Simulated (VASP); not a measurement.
# SrMg3 (P-6m2) in VASP: a series of runs

Runs on SrMg3. Level: PBEsol. Tasks: single point.

Everything below comes from runs of VASP 6.6.1. Logs are shortened: lines on timing, memory, paths and dates and some standing lists are left out, and cuts for length are marked.

**1. Starting point**

It takes space group P-6m2 (No. 187, hexagonal). The conventional cell has a = 3.569 Å, b = 3.569 Å, c = 10.942 Å, α = 90.00°, β = 90.00°, γ = 120.00°. Sr (site symmetry -6m2) has 6 Sr at 3.57 Å and 6 Mg at 3.62 Å as nearest neighbours. Around Mg (site symmetry -6m2) lie 12 Mg at 3.24 to 3.57 Å. Mg (site symmetry 3m) is surrounded by 9 Mg at 3.24 to 3.57 Å and 3 Sr at 3.62 Å.

The cell comes from a database or a generator and needn't be the stable form of this composition.

**2. Single point, PBEsol**

The input, INCAR:

```
SYSTEM = SrMg3
PREC = Accurate
ENCUT = 520
EDIFF = 1E-6
ISMEAR = -1
SIGMA = 0.5
LREAL = .FALSE.
LASPH = .TRUE.
NELM = 60
ALGO = Normal
ISIF = 2
LWAVE = .FALSE.
LCHARG = .FALSE.
GGA = PS
NBANDS = 16
```

The input, KPOINTS:

```
regular mesh
0
G
  8 8 2
  0 0 0
```

The input, POSCAR:

```
SrMg3
1.0
    3.5686820000      0.0000000000      0.0000000000
   -1.7843410000      3.0905690000      0.0000000000
    0.0000000000      0.0000000000     10.9423930000
Sr Mg
1 3
Direct
    0.6666666667      0.3333333333      0.5000000000
    0.6666666667      0.3333333333      0.0000000000
    0.0000000000      0.0000000000      0.2281800000
    0.0000000000      0.0000000000      0.7718200000
```

Potentials or basis: VASP PAW PBE potentials, release 64 (Sr_sv, Mg).

The run is started by

```bash
> cat potpaw_PBE.64/Sr_sv/POTCAR potpaw_PBE.64/Mg/POTCAR > POTCAR
> mpirun -np 1 vasp_std > vasp.out
```

OUTCAR:

```text
SYSTEM = SrMg3
   PREC = Accurate
   ENCUT = 520
   EDIFF = 1E-6
   ISMEAR = -1
   LREAL = .FALSE.
   LASPH = .TRUE.
   NELM = 60
   ISIF = 2
   GGA = PS

 ion  position               nearest neighbor table
   1  0.667  0.333  0.500-   3 3.62   4 3.62   3 3.62   4 3.62   3 3.62   4 3.62
   2  0.667  0.333  0.000-   3 3.24   4 3.24   3 3.24   4 3.24   3 3.24   4 3.24
   3  0.000  0.000  0.228-   2 3.24   2 3.24   2 3.24   1 3.62   1 3.62   1 3.62
   4  0.000  0.000  0.772-   2 3.24   2 3.24   2 3.24   1 3.62   1 3.62   1 3.62

  LATTYP: Found a hexagonal cell.
 ALAT       =     3.5686820000
 C/A-ratio  =     3.0662280921

  Lattice vectors:

 A1 = (   3.5686820000,   0.0000000000,   0.0000000000)
 A2 = (  -1.7843410000,   3.0905690000,   0.0000000000)
 A3 = (   0.0000000000,   0.0000000000,  10.9423930000)

Analysis of symmetry for initial positions (statically):
=====================================================================
 Subroutine PRICEL returns:
 Original cell was already a primitive cell.

 Routine SETGRP: Setting up the symmetry group for a
 hexagonal supercell.

 Subroutine GETGRP returns: Found 12 space group operations
 (whereof 12 operations were pure point group operations)
 out of a pool of 24 trial point group operations.

The static configuration has the point symmetry D_3h.

Analysis of symmetry for dynamics (positions and initial velocities):
=====================================================================
 Subroutine PRICEL returns:
 Original cell was already a primitive cell.

 Routine SETGRP: Setting up the symmetry group for a
 hexagonal supercell.

 Subroutine GETGRP returns: Found 12 space group operations
 (whereof 12 operations were pure point group operations)
 out of a pool of 24 trial point group operations.

The dynamic configuration has the point symmetry D_3h.

 Subroutine INISYM returns: Found 12 space group operations
 (whereof 12 operations are pure point group operations),
 and found     1 'primitive' translations

----------------------------------------------------------------------------------------

                                     Primitive cell

  volume of cell :     120.6865

  direct lattice vectors                    reciprocal lattice vectors
     3.568682000  0.000000000  0.000000000     0.280215497  0.161782507  0.000000000
    -1.784341000  3.090569000  0.000000000     0.000000000  0.323565013  0.000000000
     0.000000000  0.000000000 10.942393000     0.000000000  0.000000000  0.091387688

  length of vectors
     3.568682000  3.568681766 10.942393000     0.323564992  0.323565013  0.091387688

  position of ions in fractional coordinates (direct lattice)
     0.666666667  0.333333333  0.500000000
     0.666666667  0.333333333  0.000000000
     0.000000000  0.000000000  0.228180000
     0.000000000  0.000000000  0.771820000

  ion indices of the primitive-cell ions
   primitive index   ion index
                 1           1
                 2           2
                 3           3
                 4           4

----------------------------------------------------------------------------------------

 KPOINTS: regular mesh

Automatic generation of k-mesh.
 Grid dimensions read from file:
 generate k-points for:    8    8    2

 Generating k-lattice:

  Cartesian coordinates                     Fractional coordinates (reciprocal lattice)
     0.035026937  0.020222813  0.000000000     0.125000000  0.000000000  0.000000000
     0.000000000  0.040445627  0.000000000     0.000000000  0.125000000  0.000000000
     0.000000000  0.000000000  0.045693844     0.000000000  0.000000000  0.500000000

  Length of vectors
     0.040445624  0.040445627  0.045693844

  Shift w.r.t. Gamma in fractional coordinates (k-lattice)
     0.000000000  0.000000000  0.000000000

 Subroutine IBZKPT returns following result:
 ===========================================

 Found     20 irreducible k-points:

 Following reciprocal coordinates:
            Coordinates               Weight
  0.000000  0.000000  0.000000      1.000000
  0.125000  0.000000  0.000000      6.000000
  0.250000  0.000000  0.000000      6.000000
  0.375000  0.000000  0.000000      6.000000
  0.500000  0.000000  0.000000      3.000000
  0.125000  0.125000  0.000000      6.000000
[... 12 lines left out ...]
  0.250000  0.250000  0.500000      6.000000
  0.375000  0.250000  0.500000      6.000000
   k-points           NKPTS =     20   k-points in BZ     NKDIM =     20   number of bands    NBANDS=     16
   number of dos      NEDOS =    301   number of ions     NIONS =      4
   total plane-waves  NPLWV =  65856
   dimension x,y,z NGX =    28 NGY =   28 NGZ =   84
   dimension x,y,z NGXF=    56 NGYF=   56 NGZF=  168
   ions per type =               1   3
   NGX,Y,Z   is equivalent  to a cutoff of  13.04, 13.04, 12.76 a.u.
   NGXF,Y,Z  is equivalent  to a cutoff of  26.09, 26.09, 25.52 a.u.
 SYSTEM =  SrMg3
   PREC   = accura    normal or accurate (medium, high low for compatibility)
   ISTART =      0    job   : 0-new  1-cont  2-samecut
   ICHARG =      2    charge: 1-file 2-atom 10-const
   ISPIN  =      1    spin polarized calculation?
   LNONCOLLINEAR =      F non collinear calculations
   LSORBIT =      F    spin-orbit coupling
   LASPH  =      T    aspherical Exc in radial PAW
   ENCUT  =  520.0 eV  38.22 Ry    6.18 a.u.   6.64  6.64 20.35*2*pi/ulx,y,z
   NELM   =     60;   NELMIN=  2; NELMDL= -5     # of ELM steps
   EDIFF  = 0.1E-05   stopping-criterion for ELM
   LREAL  =      F    real-space projection
   EDIFFG = 0.1E-04   stopping-criterion for IOM
   NSW    =      0    number of steps for IOM
   IBRION =     -1    ionic relax: 0-MD 1-quasi-New 2-CG
   NFREE  =      0    steps in history (QN), initial steepest desc. (CG)
   ISIF   =      2    stress and relaxation
   ISYM   =      2    0-nonsym 1-usesym 2-fastsym
   POTIM  = 0.5000    time-step for ionic-motion
   TEBEG  =    0.0;   TEEND  =   0.0 temperature during run
   PSTRESS=    0.0 pullay stress
   NELECT =      16.0000    total number of electrons
   NUPDOWN=      -1.0000    fix difference up-down
   EMIN   =  10.00;   EMAX   =-10.00  energy-range for DOS
   EFERMI =   0.00;   METHOD = LEGACY
   ISMEAR =    -1;   SIGMA  =   0.50  broadening in eV -4-tet -1-fermi 0-gaus
   EFERMI_NEDOS =   21; number of points for ismear=-14 and -15
   IALGO  =     38    algorithm
   IMIX   =      4    mixing-type and parameters
     AMIX     =   0.40;   BMIX     =  1.00
     AMIX_MAG =   1.60;   BMIX_MAG =  1.00
  volume/ion in A,a.u.               =      30.17       203.61
  Fermi-wavevector in a.u.,A,eV,Ry     =   0.834761  1.577469  9.480884  0.696825
  Thomas-Fermi vector in A             =   1.948206
   LORBIT       =      0    0 simple, 1 ext, 2 COOP (PROOUT), +10 PAW based schemes
   GGA     = PS    functional components
   LHFCALC =     F    Hartree Fock is set to
   AEXX    =    0.0000 exact exchange contribution
   IVDW    =     0    specifies the selected vdW correction
   LEPSILON=     F    determine dielectric tensor
   LRPA    =     F    only Hartree local field effects (RPA)
 non-spin polarized calculation
  energy-cutoff  :      520.00
  volume of cell :      120.69
 maximum number of plane-waves:      3317
 NGX is ok and might be reduce to    28
   NGX = 13   NGY = 13   NGZ = 41

 number of electron      16.0000000 magnetization

 Free energy of the ion-electron system (eV)
  ---------------------------------------------------
  ext. energy  EPLUGINS =         0.00000000
  ---------------------------------------------------
  free energy    TOTEN  =        -7.50658709 eV

  energy without entropy =       -5.39028986  energy(sigma->0) =       -6.44843848

 E-fermi :   1.9468     XC(G=0):  -8.1887

 val. band max:        1.9453156224   @ k =   0.1250   0.1250   0.0000
 cond. band min:       2.0255985280   @ k =   0.2500   0.0000   0.0000
 fundamental gap:      0.0802829057
 Fermi energy:         1.9467593710

 k-point     1 :       0.0000    0.0000    0.0000
  band No.  band energies     occupation
      1     -33.6415      2.00000
      2     -15.7035      2.00000
      3     -15.3367      2.00000
      4     -15.3367      2.00000
      5      -3.8417      1.99998
      6      -2.4524      1.99970
[... 8 lines left out ...]
     15       7.7949      0.00002
     16      10.3819      0.00000

 k-point     2 :       0.1250    0.0000    0.0000
  band No.  band energies     occupation
      1     -33.6275      2.00000
      2     -15.6818      2.00000
      3     -15.4689      2.00000
      4     -15.3652      2.00000
      5      -3.5912      1.99997
      6      -2.2257      1.99952
[... 8 lines left out ...]
     15       7.7867      0.00002
     16       8.5927      0.00000

 k-point     3 :       0.2500    0.0000    0.0000
  band No.  band energies     occupation
      1     -33.5934      2.00000
      2     -15.7736      2.00000
      3     -15.6288      2.00000
      4     -15.4329      2.00000
      5      -2.8494      1.99986
      6      -1.5535      1.99818
[... 8 lines left out ...]
     15       6.7883      0.00012
     16       6.9759      0.00009

 k-point     4 :       0.3750    0.0000    0.0000
  band No.  band energies     occupation
      1     -33.5590      2.00000
      2     -16.0604      2.00000
      3     -15.5750      2.00000
      4     -15.4992      2.00000
      5      -1.6374      1.99846
      6      -0.4689      1.98417
[... 8 lines left out ...]
     15       6.3434      0.00030
     16       7.3218      0.00004
[... 248 lines left out ...]
 k-point    18 :       0.3750    0.1250    0.5000
  band No.  band energies     occupation
      1     -33.5447      2.00000
      2     -16.1110      2.00000
      3     -15.5995      2.00000
      4     -15.5526      2.00000
      5      -0.6571      1.98911
      6       0.2548      1.93440
[... 8 lines left out ...]
     15       5.8796      0.00077
     16       6.3277      0.00031

 k-point    19 :       0.2500    0.2500    0.5000
  band No.  band energies     occupation
      1     -33.5447      2.00000
      2     -16.0210      2.00000
      3     -15.6990      2.00000
      4     -15.5528      2.00000
      5      -0.8852      1.99309
      6       0.0652      1.95463
[... 8 lines left out ...]
     15       4.8794      0.00566
     16       5.2998      0.00244

 k-point    20 :       0.3750    0.2500    0.5000
  band No.  band energies     occupation
      1     -33.5345      2.00000
      2     -16.0260      2.00000
      3     -15.8001      2.00000
      4     -15.5369      2.00000
      5       0.6053      1.87203
      6       0.8682      1.79267
[... 8 lines left out ...]
     15       5.0571      0.00397
     16       5.2818      0.00253

------------------------ aborting loop because EDIFF is reached ----------------------------------------

  FORCE on cell =-STRESS in cart. coord.  units (eV):
  Direction    XX          YY          ZZ          XY          YZ          ZX
  --------------------------------------------------------------------------------------
  -------------------------------------------------------------------------------------
  Total       -0.1205309     -0.1205309     -0.3413863      0.0000000      0.0000000     -0.0000000
  in kB       -1.6001124     -1.6001121     -4.5320850      0.0000000      0.0000000     -0.0000000
  external PRESSURE =      -2.5774365 kB  Pullay stress =       0.0000000 kB

 VOLUME and BASIS-vectors are now :
 -----------------------------------------------------------------------------
  energy-cutoff  :      520.00
  volume of cell :      120.69
      direct lattice vectors                 reciprocal lattice vectors
     3.568682000  0.000000000  0.000000000     0.280215497  0.161782507  0.000000000
    -1.784341000  3.090569000  0.000000000     0.000000000  0.323565013  0.000000000
     0.000000000  0.000000000 10.942393000     0.000000000  0.000000000  0.091387688

 POSITION                                       TOTAL-FORCE (eV/Angst)
 -----------------------------------------------------------------------------------
      1.78434      1.03019      5.47120        -0.000000      0.000000      0.000000
      1.78434      1.03019      0.00000        -0.000000      0.000000      0.000000
      0.00000      0.00000      2.49684         0.000000     -0.000000     -0.062458
      0.00000      0.00000      8.44556         0.000000     -0.000000      0.062458
 -----------------------------------------------------------------------------------
    total drift:                               -0.000000      0.000000      0.000000

  FREE ENERGIE OF THE ION-ELECTRON SYSTEM (eV)
  ---------------------------------------------------
  free  energy   TOTEN  =        -7.5065870890 eV

  energy  without entropy=       -5.3902898634  energy(sigma->0) =       -6.44843848
```

Run time: 33 s. Hardware: 1 thread of Intel Xeon Platinum 8488C (Sapphire Rapids), shared host; peak memory 0.25 GiB.

Results:

| Quantity | Value |
| --- | --- |
| Free energy | -7.5066 eV |
| Pressure | -0.3 GPa |
| Largest force | 0.062 eV/Å |
| Band gap on the k mesh | none (metal or under the smearing width) |

Forces in eV/Å, atoms in the order of the input:
```
Sr   0.000  0.000  0.000
Mg   0.000  0.000  0.000
Mg   0.000  0.000 -0.062
Mg   0.000  0.000  0.062
```

Caveat: the PAW data sets were made with another functional, which shifts forces and pressure a little.

**3. Single point, PBEsol**

The input, INCAR:

```
SYSTEM = SrMg3
ALGO = Normal
EDIFF = 1E-6
ENCUT = 520
GGA = PS
ISIF = 2
ISMEAR = -1
LASPH = .TRUE.
LCHARG = .TRUE.
LELF = .TRUE.
LREAL = .FALSE.
LVHAR = .TRUE.
LWAVE = .FALSE.
NBANDS = 16
NELM = 100
PREC = Accurate
SIGMA = 0.3
```

The input, KPOINTS:

```
k-points
0
G
  8 8 2
  0 0 0
```

POSCAR is that of step 2.

Potentials or basis: VASP PAW PBE potentials, release 64 (Sr_sv, Mg).

The run is started by

```bash
> cat potpaw_PBE.64/Sr_sv/POTCAR potpaw_PBE.64/Mg/POTCAR > POTCAR
> mpirun -np 1 vasp_std > vasp.out
```

Wall time 36 s (1 thread of Intel Xeon Platinum 8488C (Sapphire Rapids), shared host); peak memory 0.25 GiB.

The run converged. Its results:

```yaml
Free_energy: -6.8130 eV
Pressure: -0.6 GPa
Largest_force: 0.046 eV/Å
Band_gap_on_the_k_mesh: none (metal or under the smearing width)
```

Forces on the atoms (eV/Å):
```
Sr   0.000  0.000  0.000
Mg   0.000  0.000  0.000
Mg   0.000  0.000 -0.046
Mg   0.000  0.000  0.046
```

Stress tensor (GPa, compression positive):
```
-0.55  0.00  0.00
 0.00 -0.55  0.00
 0.00  0.00 -0.75
```

Levels at points of the mesh, in eV from the Fermi level:
```tsv
k point	band 4	band 5	band 6	band 7	band 8	band 9	band 10	band 11	band 12	band 13
(0.00, 0.00, 0.00)	-17.40	-5.80	-4.41	-3.69	-0.82	-0.35	3.01	3.22	3.22	5.60
(0.50, 0.00, 0.00)	-17.59	-2.10	-1.77	-1.26	-0.72	-0.62	0.57	1.33	1.34	3.40
(0.00, 0.00, 0.50)	-17.40	-5.70	-4.88	-2.44	-2.42	0.57	2.78	3.22	3.22	5.60
(0.50, 0.00, 0.50)	-17.59	-2.06	-1.78	-1.38	-0.70	-0.38	0.05	1.48	2.08	2.74
```

Caveat: the PAW data sets were made with another functional, which shifts forces and pressure a little.
